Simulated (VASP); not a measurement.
# Sr3Ca (R3) in VASP: single point with PBEsol

Aim: the single point of Sr3Ca with PBEsol.

Everything below comes from runs of VASP 6.6.1. Logs are shortened: lines on timing, memory, paths and dates and some standing lists are left out, and cuts for length are marked.

### 1 The cell of the first run

Symmetry: R3, No. 146, trigonal system. Conventional cell: a = 8.730 Å, b = 8.730 Å, c = 10.381 Å, α = 90.00°, β = 90.00°, γ = 120.00°. Within 5.4 Å of Sr (site symmetry 1) lie 8 Sr at 4.15 to 4.53 Å and 4 Ca at 4.23 to 4.50 Å. Within 5.5 Å of Ca (site symmetry 3) lie 12 Sr at 4.23 to 4.50 Å.

### 2 Single point, PBEsol (strained and its atoms moved)

File INCAR:

```
SYSTEM = Sr3Ca
ALGO     = Normal         ! electronic algorithm
EDIFF    = 1E-6           ! SCF threshold, eV
ENCUT    = 520            ! plane-wave cutoff, eV
GGA      = PS             ! functional
ISIF     = 2              ! what is computed and relaxed
ISMEAR   = 0              ! smearing method
LASPH    = .TRUE.         ! aspherical terms in the spheres
LCHARG   = .FALSE.        ! write CHGCAR
LREAL    = .FALSE.        ! projectors in reciprocal space
LWAVE    = .FALSE.        ! write WAVECAR
NBANDS   = 28             ! bands
NELM     = 100            ! most SCF steps
PREC     = Accurate       ! precision mode
SIGMA    = 0.1            ! smearing width, eV
```

File KPOINTS:

```
k-points
0
G
  6 6 6
  0 0 0
```

File POSCAR:

```
Sr3Ca
1.0
    6.1133781707      0.0598875224      0.0598875224
    0.0598875224      6.1133781707     -0.0598875224
    0.0598875224     -0.0598875224      6.1133781707
Sr Ca
3 1
Direct
   -0.0155725810      0.5126603516      0.4816926211
    0.5183073789      0.0155725810      0.5126603516
    0.4873396484      0.4816926211      0.0155725810
    0.0099255537     -0.0099255537     -0.0099255537
```

Potentials or basis: VASP PAW PBE potentials, release 64 (Sr_sv, Ca_sv).

Command:

```
$ cat potpaw_PBE.64/Sr_sv/POTCAR potpaw_PBE.64/Ca_sv/POTCAR > POTCAR
$ mpirun -np 1 vasp_std > vasp.out
```

OUTCAR:

```text
SYSTEM = Sr3Ca
   EDIFF = 1E-6
   ENCUT = 520
   GGA = PS
   ISIF = 2
   ISMEAR = 0
   LASPH = .TRUE.
   LREAL = .FALSE.
   NELM = 100
   PREC = Accurate

 ion  position               nearest neighbor table
   1  0.984  0.513  0.482-   3 4.15   2 4.15   2 4.21   3 4.21   2 4.43   3 4.43   2 4.53   3 4.53

   2  0.518  0.016  0.513-   3 4.15   1 4.15   3 4.21   1 4.21   3 4.43   1 4.43   3 4.53   1 4.53

   3  0.487  0.482  0.016-   2 4.15   1 4.15   1 4.21   2 4.21   2 4.43   1 4.43   2 4.53   1 4.53

   4  0.010  0.990  0.990-

  LATTYP: Found a trigonal (rhomboedric) cell.
 ALAT       =     6.1139648092
 COS(alpha) =    -0.0194925790

  Lattice vectors:

 A1 = (   0.0598875224,   6.1133781707,  -0.0598875224)
 A2 = (  -6.1133781707,  -0.0598875224,  -0.0598875224)
 A3 = (   0.0598875224,  -0.0598875224,   6.1133781707)

Analysis of symmetry for initial positions (statically):
=====================================================================
 Subroutine PRICEL returns:
 Original cell was already a primitive cell.

 Routine SETGRP: Setting up the symmetry group for a
 trigonal (rhombohedral) supercell.

 Subroutine GETGRP returns: Found  3 space group operations
 (whereof  3 operations were pure point group operations)
 out of a pool of 12 trial point group operations.

The static configuration has the point symmetry C_3 .

Analysis of symmetry for dynamics (positions and initial velocities):
=====================================================================
 Subroutine PRICEL returns:
 Original cell was already a primitive cell.

 Routine SETGRP: Setting up the symmetry group for a
 trigonal (rhombohedral) supercell.

 Subroutine GETGRP returns: Found  3 space group operations
 (whereof  3 operations were pure point group operations)
 out of a pool of 12 trial point group operations.

The dynamic configuration has the point symmetry C_3 .

 Subroutine INISYM returns: Found  3 space group operations
 (whereof  3 operations are pure point group operations),
 and found     1 'primitive' translations

----------------------------------------------------------------------------------------

                                     Primitive cell

  volume of cell :     228.4115

  direct lattice vectors                    reciprocal lattice vectors
     6.113378171  0.059887522  0.059887522     0.163607393 -0.001618577 -0.001618577
     0.059887522  6.113378171 -0.059887522    -0.001618577  0.163607393  0.001618577
     0.059887522 -0.059887522  6.113378171    -0.001618577  0.001618577  0.163607393

  length of vectors
     6.113964809  6.113964809  6.113964809     0.163623405  0.163623405  0.163623405

  position of ions in fractional coordinates (direct lattice)
     0.984427419  0.512660352  0.481692621
     0.518307379  0.015572581  0.512660352
     0.487339648  0.481692621  0.015572581
     0.009925554  0.990074446  0.990074446

  ion indices of the primitive-cell ions
   primitive index   ion index
                 1           1
                 2           2
                 3           3
                 4           4

----------------------------------------------------------------------------------------

 KPOINTS: k-points

Automatic generation of k-mesh.
 Grid dimensions read from file:
 generate k-points for:    6    6    6

 Generating k-lattice:

  Cartesian coordinates                     Fractional coordinates (reciprocal lattice)
     0.027267899 -0.000269763 -0.000269763     0.166666667  0.000000000  0.000000000
    -0.000269763  0.027267899  0.000269763     0.000000000  0.166666667 -0.000000000
    -0.000269763  0.000269763  0.027267899     0.000000000 -0.000000000  0.166666667

  Length of vectors
     0.027270567  0.027270567  0.027270567

  Shift w.r.t. Gamma in fractional coordinates (k-lattice)
     0.000000000  0.000000000  0.000000000

 Subroutine IBZKPT returns following result:
 ===========================================

 Found     40 irreducible k-points:

 Following reciprocal coordinates:
            Coordinates               Weight
  0.000000  0.000000  0.000000      1.000000
  0.166667 -0.000000 -0.000000      6.000000
  0.333333  0.000000  0.000000      6.000000
  0.500000 -0.000000 -0.000000      3.000000
  0.166667  0.166667  0.000000      6.000000
  0.333333  0.166667  0.000000      6.000000
[... 16 lines left out ...]
  0.166667  0.333333  0.166667      6.000000
  0.166667 -0.333333  0.166667      6.000000
 [... further k-points ...]
   k-points           NKPTS =     40   k-points in BZ     NKDIM =     40   number of bands    NBANDS=     28
   number of dos      NEDOS =    301   number of ions     NIONS =      4
   total plane-waves  NPLWV = 110592
   dimension x,y,z NGX =    48 NGY =   48 NGZ =   48
   dimension x,y,z NGXF=    96 NGYF=   96 NGZF=   96
   ions per type =               3   1
   NGX,Y,Z   is equivalent  to a cutoff of  13.05, 13.05, 13.05 a.u.
   NGXF,Y,Z  is equivalent  to a cutoff of  26.10, 26.10, 26.10 a.u.
 SYSTEM =  Sr3Ca
   PREC   = accura    normal or accurate (medium, high low for compatibility)
   ISTART =      0    job   : 0-new  1-cont  2-samecut
   ICHARG =      2    charge: 1-file 2-atom 10-const
   ISPIN  =      1    spin polarized calculation?
   LNONCOLLINEAR =      F non collinear calculations
   LSORBIT =      F    spin-orbit coupling
   LASPH  =      T    aspherical Exc in radial PAW
   ENCUT  =  520.0 eV  38.22 Ry    6.18 a.u.  11.37 11.37 11.37*2*pi/ulx,y,z
   NELM   =    100;   NELMIN=  2; NELMDL= -5     # of ELM steps
   EDIFF  = 0.1E-05   stopping-criterion for ELM
   LREAL  =      F    real-space projection
   EDIFFG = 0.1E-04   stopping-criterion for IOM
   NSW    =      0    number of steps for IOM
   IBRION =     -1    ionic relax: 0-MD 1-quasi-New 2-CG
   NFREE  =      0    steps in history (QN), initial steepest desc. (CG)
   ISIF   =      2    stress and relaxation
   ISYM   =      2    0-nonsym 1-usesym 2-fastsym
   POTIM  = 0.5000    time-step for ionic-motion
   TEBEG  =    0.0;   TEEND  =   0.0 temperature during run
   PSTRESS=    0.0 pullay stress
   NELECT =      40.0000    total number of electrons
   NUPDOWN=      -1.0000    fix difference up-down
   EMIN   =  10.00;   EMAX   =-10.00  energy-range for DOS
   EFERMI =   0.00;   METHOD = LEGACY
   ISMEAR =     0;   SIGMA  =   0.10  broadening in eV -4-tet -1-fermi 0-gaus
   EFERMI_NEDOS =   21; number of points for ismear=-14 and -15
   IALGO  =     38    algorithm
   IMIX   =      4    mixing-type and parameters
     AMIX     =   0.40;   BMIX     =  1.00
     AMIX_MAG =   1.60;   BMIX_MAG =  1.00
  volume/ion in A,a.u.               =      57.10       385.35
  Fermi-wavevector in a.u.,A,eV,Ry     =   0.915916  1.730830 11.413950  0.838902
  Thomas-Fermi vector in A             =   2.040712
   LORBIT       =      0    0 simple, 1 ext, 2 COOP (PROOUT), +10 PAW based schemes
   GGA     = PS    functional components
   LHFCALC =     F    Hartree Fock is set to
   AEXX    =    0.0000 exact exchange contribution
   IVDW    =     0    specifies the selected vdW correction
   LEPSILON=     F    determine dielectric tensor
   LRPA    =     F    only Hartree local field effects (RPA)
 non-spin polarized calculation
 Gauss-broadening in eV      SIGMA  =   0.10
  energy-cutoff  :      520.00
  volume of cell :      228.41
 maximum number of plane-waves:      6184
 NGX is ok and might be reduce to    48
   NGX = 23   NGY = 23   NGZ = 23

 number of electron      40.0000001 magnetization

 Free energy of the ion-electron system (eV)
  ---------------------------------------------------
  ext. energy  EPLUGINS =         0.00000000
  ---------------------------------------------------
  free energy    TOTEN  =        -7.35724169 eV

  energy without entropy =       -7.32533043  energy(sigma->0) =       -7.34128606

 E-fermi :   1.2231     XC(G=0):  -7.2142

 val. band max:        1.2076184915   @ k =  -0.3333   0.3333   0.1667
 cond. band min:       1.2257844496   @ k =   0.5000   0.1667   0.1667
 fundamental gap:      0.0181659581
 Fermi energy:         1.2231064637

 k-point     1 :       0.0000    0.0000    0.0000
  band No.  band energies     occupation
      1     -41.2177      2.00000
      2     -35.4046      2.00000
      3     -35.3918      2.00000
      4     -35.3918      2.00000
      5     -22.2588      2.00000
      6     -22.2538      2.00000
[... 20 lines left out ...]
     27       3.3213      0.00000
     28       3.3415      0.00000

 k-point     2 :       0.1667   -0.0000   -0.0000
  band No.  band energies     occupation
      1     -41.2177      2.00000
      2     -35.4039      2.00000
      3     -35.3929      2.00000
      4     -35.3915      2.00000
      5     -22.2588      2.00000
      6     -22.2538      2.00000
[... 20 lines left out ...]
     27       3.1853      0.00000
     28       3.3852      0.00000

 k-point     3 :       0.3333    0.0000    0.0000
  band No.  band energies     occupation
      1     -41.2177      2.00000
      2     -35.4021      2.00000
      3     -35.3947      2.00000
      4     -35.3914      2.00000
      5     -22.2588      2.00000
      6     -22.2538      2.00000
[... 20 lines left out ...]
     27       2.8030      0.00000
     28       3.4618      0.00000

 k-point     4 :       0.5000   -0.0000   -0.0000
  band No.  band energies     occupation
      1     -41.2177      2.00000
      2     -35.4007      2.00000
      3     -35.3961      2.00000
      4     -35.3913      2.00000
      5     -22.2588      2.00000
      6     -22.2539      2.00000
[... 578 lines left out ...]
     27       2.9803      0.00000
     28       3.4655      0.00000

 k-point    23 :       0.1667    0.3333    0.1667
  band No.  band energies     occupation
      1     -41.2177      2.00000
      2     -35.4011      2.00000
      3     -35.3949      2.00000
      4     -35.3922      2.00000
      5     -22.2589      2.00000
      6     -22.2539      2.00000
[... 20 lines left out ...]
     27       2.6389      0.00000
     28       3.4328      0.00000

 k-point    24 :       0.1667   -0.3333    0.1667
  band No.  band energies     occupation
      1     -41.2177      2.00000
      2     -35.4011      2.00000
      3     -35.3949      2.00000
      4     -35.3922      2.00000
      5     -22.2589      2.00000
      6     -22.2539      2.00000
[... 20 lines left out ...]
     27       2.6157      0.00000
     28       3.4149      0.00000

 [... further k-points ...]
[... 5 lines left out ...]
  --------------------------------------------------------------------------------------
  -------------------------------------------------------------------------------------
  Total       -2.1257768     -2.1257768     -2.1257768     -0.2092054      0.2092054     -0.2092054
  in kB      -14.9111220    -14.9111220    -14.9111220     -1.4674576      1.4674576     -1.4674576
  external PRESSURE =     -14.9111220 kB  Pullay stress =       0.0000000 kB

 VOLUME and BASIS-vectors are now :
 -----------------------------------------------------------------------------
  energy-cutoff  :      520.00
  volume of cell :      228.41
      direct lattice vectors                 reciprocal lattice vectors
     6.113378171  0.059887522  0.059887522     0.163607393 -0.001618577 -0.001618577
     0.059887522  6.113378171 -0.059887522    -0.001618577  0.163607393  0.001618577
     0.059887522 -0.059887522  6.113378171    -0.001618577  0.001618577  0.163607393

 POSITION                                       TOTAL-FORCE (eV/Angst)
 -----------------------------------------------------------------------------------
      6.07773      3.16419      2.97302         0.176632     -0.099062      0.196145
      3.20024      0.09554      3.16419        -0.196145     -0.176632     -0.099062
      3.00907      2.97302      0.09554         0.099062      0.196145     -0.176632
      0.17926      5.99400      5.99400        -0.079549      0.079549      0.079549
 -----------------------------------------------------------------------------------
    total drift:                               -0.000125      0.000125      0.000125

  FREE ENERGIE OF THE ION-ELECTRON SYSTEM (eV)
  ---------------------------------------------------
  free  energy   TOTEN  =        -7.3572416930 eV

  energy  without entropy=       -7.3253304266  energy(sigma->0) =       -7.34128606
```

Wall time 98 s (1 thread of Intel Xeon 6975P-C (Granite Rapids), shared host); peak memory 0.46 GiB.

Results:

```
Free energy            : -7.3572 eV
Pressure               : -1.5 GPa
Largest force          : 0.282 eV/Å
Band gap on the k mesh : zero (bands 20 and 21 overlap by 0.36 eV)
```

Forces in eV/Å, atoms in the order of the input:
```
Sr   0.177 -0.099  0.196
Sr  -0.196 -0.177 -0.099
Sr   0.099  0.196 -0.177
Ca  -0.080  0.080  0.080
```

Caveat: the cell differs from its parent crystal (strained and its atoms moved); the PAW data sets were made with another functional, which shifts forces and pressure a little.
